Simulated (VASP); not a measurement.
# W3Cl in VASP: single point with PBE

Aim: the single point of W3Cl with PBE.

Everything below comes from runs of VASP 6.6.1. Logs are shortened: lines on timing, memory, paths and dates and some standing lists are left out, and cuts for length are marked.

## (1) The cell of the first run

The cell holds a slab with vacuum, 4 atoms: a = 2.855 Å, b = 2.855 Å, c = 19.445 Å, α = 90.00°, β = 90.00°, γ = 90.00°.

## (2) Single point, PBE

File INCAR:

```
ALGO = Normal
DIPOL = 0.5 0.5 0.361
EDIFF = 1E-6
ENCUT = 400
GGA = PE
GGA_COMPAT = F
IDIPOL = 3
ISIF = 2
ISMEAR = 0
LASPH = T
LCHARG = T
LDIPOL = T
LELF = T
LREAL = F
LVACPOTAV = T
LVHAR = T
LWAVE = F
NBANDS = 32
NELM = 120
NELMDL = -8
PREC = Accurate
SIGMA = 0.1
```

File KPOINTS:

```
k-points
0
Gamma
  9 9 1
```

File POSCAR:

```
W3Cl
1.0
    2.8547213223      0.0000000000      0.0000000000
    0.0000000000      2.8547213223      0.0000000000
    0.0000000000      0.0000000000     19.4446428170
W Cl
3 1
Direct
    0.5000000000      0.5000000000      0.2057121870
    0.0000000000      0.0000000000      0.3071173005
    0.5000000000      0.5000000000      0.4085774623
    0.5000000000      0.5000000000      0.5241369416
```

Potentials or basis: VASP PAW PBE potentials, release 64 (W_sv, Cl).

Command:

```console
> cat potpaw_PBE.64/W_sv/POTCAR potpaw_PBE.64/Cl/POTCAR > POTCAR
> mpirun -np 1 vasp_std > vasp.out
```

OUTCAR:

```text
EDIFF = 1E-6
   ENCUT = 400
   GGA = PE
   ISIF = 2
   ISMEAR = 0
   LASPH = T
   LREAL = F
   NELM = 120
   NELMDL = -8
   PREC = Accurate

 ion  position               nearest neighbor table
   1  0.500  0.500  0.206-   2 2.82   2 2.82   2 2.82   2 2.82
   2  0.000  0.000  0.307-   1 2.82   1 2.82   1 2.82   1 2.82   3 2.82   3 2.82   3 2.82   3 2.82

   3  0.500  0.500  0.409-   4 2.25   2 2.82   2 2.82   2 2.82   2 2.82
   4  0.500  0.500  0.524-   3 2.25

  LATTYP: Found a simple tetragonal cell.
 ALAT       =     2.8547213223
 C/A-ratio  =     6.8113978990

  Lattice vectors:

 A1 = (   2.8547213223,   0.0000000000,   0.0000000000)
 A2 = (   0.0000000000,   2.8547213223,   0.0000000000)
 A3 = (   0.0000000000,   0.0000000000,  19.4446428170)

Analysis of symmetry for initial positions (statically):
=====================================================================
 Subroutine PRICEL returns:
 Original cell was already a primitive cell.

 Routine SETGRP: Setting up the symmetry group for a
 simple tetragonal supercell.

 Subroutine GETGRP returns: Found  8 space group operations
 (whereof  8 operations were pure point group operations)
 out of a pool of 16 trial point group operations.

The static configuration has the point symmetry C_4v.

Analysis of symmetry for dynamics (positions and initial velocities):
=====================================================================
 Subroutine PRICEL returns:
 Original cell was already a primitive cell.

 Routine SETGRP: Setting up the symmetry group for a
 simple tetragonal supercell.

 Subroutine GETGRP returns: Found  8 space group operations
 (whereof  8 operations were pure point group operations)
 out of a pool of 16 trial point group operations.

The dynamic configuration has the point symmetry C_4v.

 Subroutine INISYM returns: Found  8 space group operations
 (whereof  8 operations are pure point group operations),
 and found     1 'primitive' translations

----------------------------------------------------------------------------------------

                                     Primitive cell

  volume of cell :     158.4628

  direct lattice vectors                    reciprocal lattice vectors
     2.854721322  0.000000000  0.000000000     0.350296890  0.000000000  0.000000000
     0.000000000  2.854721322  0.000000000     0.000000000  0.350296890  0.000000000
     0.000000000  0.000000000 19.444642817     0.000000000  0.000000000  0.051428047

  length of vectors
     2.854721322  2.854721322 19.444642817     0.350296890  0.350296890  0.051428047

  position of ions in fractional coordinates (direct lattice)
     0.500000000  0.500000000  0.205712187
     0.000000000  0.000000000  0.307117301
     0.500000000  0.500000000  0.408577462
     0.500000000  0.500000000  0.524136942

  ion indices of the primitive-cell ions
   primitive index   ion index
                 1           1
                 2           2
                 3           3
                 4           4

----------------------------------------------------------------------------------------

 KPOINTS: k-points

Automatic generation of k-mesh.
 Grid dimensions read from file:
 generate k-points for:    9    9    1

 Generating k-lattice:

  Cartesian coordinates                     Fractional coordinates (reciprocal lattice)
     0.038921877  0.000000000  0.000000000     0.111111111  0.000000000  0.000000000
     0.000000000  0.038921877  0.000000000     0.000000000  0.111111111  0.000000000
     0.000000000  0.000000000  0.051428047     0.000000000  0.000000000  1.000000000

  Length of vectors
     0.038921877  0.038921877  0.051428047

  Shift w.r.t. Gamma in fractional coordinates (k-lattice)
     0.000000000  0.000000000  0.000000000

 Subroutine IBZKPT returns following result:
 ===========================================

 Found     15 irreducible k-points:

 Following reciprocal coordinates:
            Coordinates               Weight
  0.000000  0.000000  0.000000      1.000000
  0.111111  0.000000  0.000000      4.000000
  0.222222  0.000000  0.000000      4.000000
  0.333333  0.000000  0.000000      4.000000
  0.444444  0.000000  0.000000      4.000000
  0.111111  0.111111  0.000000      4.000000
  0.222222  0.111111  0.000000      8.000000
  0.333333  0.111111  0.000000      8.000000
  0.444444  0.111111  0.000000      8.000000
  0.222222  0.222222  0.000000      4.000000
  0.333333  0.222222  0.000000      8.000000
  0.444444  0.222222  0.000000      8.000000
  0.333333  0.333333  0.000000      4.000000
  0.444444  0.333333  0.000000      8.000000
  0.444444  0.444444  0.000000      4.000000
   k-points           NKPTS =     15   k-points in BZ     NKDIM =     15   number of bands    NBANDS=     32
   number of dos      NEDOS =    301   number of ions     NIONS =      4
   total plane-waves  NPLWV =  51200
   dimension x,y,z NGX =    20 NGY =   20 NGZ =  128
   dimension x,y,z NGXF=    40 NGYF=   40 NGZF=  256
   ions per type =               3   1
   NGX,Y,Z   is equivalent  to a cutoff of  11.65, 11.65, 10.94 a.u.
   NGXF,Y,Z  is equivalent  to a cutoff of  23.29, 23.29, 21.89 a.u.
 SYSTEM =  unknown system
   PREC   = accura    normal or accurate (medium, high low for compatibility)
   ISTART =      0    job   : 0-new  1-cont  2-samecut
   ICHARG =      2    charge: 1-file 2-atom 10-const
   ISPIN  =      1    spin polarized calculation?
   LNONCOLLINEAR =      F non collinear calculations
   LSORBIT =      F    spin-orbit coupling
   LASPH  =      T    aspherical Exc in radial PAW
   ENCUT  =  400.0 eV  29.40 Ry    5.42 a.u.   4.66  4.66 31.71*2*pi/ulx,y,z
   NELM   =    120;   NELMIN=  2; NELMDL= -8     # of ELM steps
   EDIFF  = 0.1E-05   stopping-criterion for ELM
   LREAL  =      F    real-space projection
   EDIFFG = 0.1E-04   stopping-criterion for IOM
   NSW    =      0    number of steps for IOM
   IBRION =     -1    ionic relax: 0-MD 1-quasi-New 2-CG
   NFREE  =      0    steps in history (QN), initial steepest desc. (CG)
   ISIF   =      2    stress and relaxation
   ISYM   =      2    0-nonsym 1-usesym 2-fastsym
   POTIM  = 0.5000    time-step for ionic-motion
   TEBEG  =    0.0;   TEEND  =   0.0 temperature during run
   PSTRESS=    0.0 pullay stress
   NELECT =      49.0000    total number of electrons
   NUPDOWN=      -1.0000    fix difference up-down
   EMIN   =  10.00;   EMAX   =-10.00  energy-range for DOS
   EFERMI =   0.00;   METHOD = LEGACY
   ISMEAR =     0;   SIGMA  =   0.10  broadening in eV -4-tet -1-fermi 0-gaus
   EFERMI_NEDOS =   21; number of points for ismear=-14 and -15
   IALGO  =     38    algorithm
   IMIX   =      4    mixing-type and parameters
     AMIX     =   0.40;   BMIX     =  1.00
     AMIX_MAG =   1.60;   BMIX_MAG =  1.00
  volume/ion in A,a.u.               =      39.62       267.34
  Fermi-wavevector in a.u.,A,eV,Ry     =   1.107043  2.092007 16.674533  1.225544
  Thomas-Fermi vector in A             =   2.243552
   LORBIT       =      0    0 simple, 1 ext, 2 COOP (PROOUT), +10 PAW based schemes
   GGA     = PE    functional components
   LHFCALC =     F    Hartree Fock is set to
   AEXX    =    0.0000 exact exchange contribution
   IVDW    =     0    specifies the selected vdW correction
   LEPSILON=     F    determine dielectric tensor
   LRPA    =     F    only Hartree local field effects (RPA)
 non-spin polarized calculation
 Gauss-broadening in eV      SIGMA  =   0.10
  energy-cutoff  :      400.00
  volume of cell :      158.46
 maximum number of plane-waves:      2931
 NGX is ok and might be reduce to    20
   NGX =  9   NGY =  9   NGZ = 63

 dipolmoment           0.000000      0.000000     -0.002205 electrons x Angstroem

 number of electron      48.9999997 magnetization

 dipolmoment           0.000000      0.000000      0.021562 electrons x Angstroem

 Free energy of the ion-electron system (eV)
  ---------------------------------------------------
  ext. energy  EPLUGINS =         0.00000000
  ---------------------------------------------------
  free energy    TOTEN  =       -37.54992283 eV

  energy without entropy =      -37.51019108  energy(sigma->0) =      -37.53005696

 E-fermi :   1.1856     XC(G=0):  -6.2473

 val. band max:        1.1828645822   @ k =   0.0000   0.0000   0.0000
 cond. band min:       1.1895926110   @ k =   0.3333   0.2222   0.0000
 fundamental gap:      0.0067280288
 Fermi energy:         1.1855854343

 k-point     1 :       0.0000    0.0000    0.0000
  band No.  band energies     occupation
      1     -72.8981      2.00000
      2     -72.6884      2.00000
      3     -72.4480      2.00000
      4     -37.4484      2.00000
      5     -37.1272      2.00000
      6     -36.7867      2.00000
[... 24 lines left out ...]
     31       4.7231      0.00000
     32       5.5162      0.00000

 k-point     2 :       0.1111    0.0000    0.0000
  band No.  band energies     occupation
      1     -72.8936      2.00000
      2     -72.6836      2.00000
      3     -72.4450      2.00000
      4     -37.4316      2.00000
      5     -37.1406      2.00000
      6     -36.8548      2.00000
[... 24 lines left out ...]
     31       4.1830      0.00000
     32       5.4301      0.00000

 k-point     3 :       0.2222    0.0000    0.0000
  band No.  band energies     occupation
      1     -72.8822      2.00000
      2     -72.6715      2.00000
      3     -72.4376      2.00000
      4     -37.3981      2.00000
      5     -37.1995      2.00000
      6     -37.0037      2.00000
[... 24 lines left out ...]
     31       4.2070      0.00000
     32       5.1234      0.00000

 k-point     4 :       0.3333    0.0000    0.0000
  band No.  band energies     occupation
      1     -72.8692      2.00000
      2     -72.6576      2.00000
      3     -72.4292      2.00000
      4     -37.3995      2.00000
      5     -37.3280      2.00000
      6     -37.0959      2.00000
[... 24 lines left out ...]
     31       5.0999      0.00000
     32       5.1667      0.00000

 k-point     5 :       0.4444    0.0000    0.0000
  band No.  band energies     occupation
      1     -72.8607      2.00000
      2     -72.6484      2.00000
      3     -72.4238      2.00000
      4     -37.4395      2.00000
      5     -37.4365      2.00000
      6     -37.1522      2.00000
[... 269 lines left out ...]
     31       5.8117      0.00000
     32       6.2830      0.00000

 k-point    13 :       0.3333    0.3333    0.0000
  band No.  band energies     occupation
      1     -72.8428      2.00000
      2     -72.6307      2.00000
      3     -72.4049      2.00000
      4     -37.3087      2.00000
      5     -37.2288      2.00000
      6     -37.1900      2.00000
[... 24 lines left out ...]
     31       4.9152      0.00000
     32       5.4032      0.00000

 k-point    14 :       0.4444    0.3333    0.0000
  band No.  band energies     occupation
      1     -72.8350      2.00000
      2     -72.6228      2.00000
      3     -72.3978      2.00000
      4     -37.3482      2.00000
      5     -37.3124      2.00000
      6     -37.1724      2.00000
[... 24 lines left out ...]
     31       5.9298      0.00000
     32       6.1799      0.00000

 k-point    15 :       0.4444    0.4444    0.0000
  band No.  band energies     occupation
      1     -72.8274      2.00000
      2     -72.6153      2.00000
      3     -72.3901      2.00000
      4     -37.3589      2.00000
      5     -37.3554      2.00000
      6     -37.1878      2.00000
[... 24 lines left out ...]
     31       6.2697      0.00000
     32       6.4499      0.00000

------------------------ aborting loop because EDIFF is reached ----------------------------------------

  FORCE on cell =-STRESS in cart. coord.  units (eV):
  Direction    XX          YY          ZZ          XY          YZ          ZX
  --------------------------------------------------------------------------------------
  -------------------------------------------------------------------------------------
  Total       -1.6319365     -1.6319365      1.3249091      0.0000000     -0.0000000      0.0000000
  in kB      -16.5000946    -16.5000946     13.3958184      0.0000000     -0.0000000      0.0000000
  external PRESSURE =      -6.5347902 kB  Pullay stress =       0.0000000 kB

 VOLUME and BASIS-vectors are now :
 -----------------------------------------------------------------------------
  energy-cutoff  :      400.00
  volume of cell :      158.46
      direct lattice vectors                 reciprocal lattice vectors
     2.854721322  0.000000000  0.000000000     0.350296890  0.000000000  0.000000000
     0.000000000  2.854721322  0.000000000     0.000000000  0.350296890  0.000000000
     0.000000000  0.000000000 19.444642817     0.000000000  0.000000000  0.051428047

 POSITION                                       TOTAL-FORCE (eV/Angst)
 -----------------------------------------------------------------------------------
      1.42736      1.42736      4.00000         0.000000      0.000000     -0.095528
      0.00000      0.00000      5.97179        -0.000000      0.000000     -0.483157
      1.42736      1.42736      7.94464        -0.000000      0.000000      0.554898
      1.42736      1.42736     10.19166         0.000000      0.000000      0.023787
 -----------------------------------------------------------------------------------
    total drift:                                0.000000      0.000000     -0.000201

  FREE ENERGIE OF THE ION-ELECTRON SYSTEM (eV)
  ---------------------------------------------------
  free  energy   TOTEN  =       -37.5499228318 eV

  energy  without entropy=      -37.5101910841  energy(sigma->0) =      -37.53005696

 vacuum level on the upper side and lower side of the slab         6.297         5.819
```

It took 84 s on 1 thread of Intel Xeon 8481C, shared host; peak memory 0.23 GiB.

Results:

```
Free energy            : -37.5499 eV
Largest force          : 0.555 eV/Å
Band gap on the k mesh : zero (an odd number of electrons rules out a gap without spin polarisation)
```

Forces in eV/Å, atoms in the order of the input:
```
W    0.000  0.000 -0.096
W    0.000  0.000 -0.483
W    0.000  0.000  0.555
Cl   0.000  0.000  0.024
```

Levels at points of the mesh, in eV from the Fermi level:
```tsv
k point	band 22	band 23	band 24	band 25	band 26	band 27	band 28	band 29
(0.00, 0.00, 0.00)	-1.27	-0.71	0.00	0.00	1.55	1.58	1.81	1.81
```

Caveat: spin-orbit coupling is left out, which moves the levels of the heavy elements.
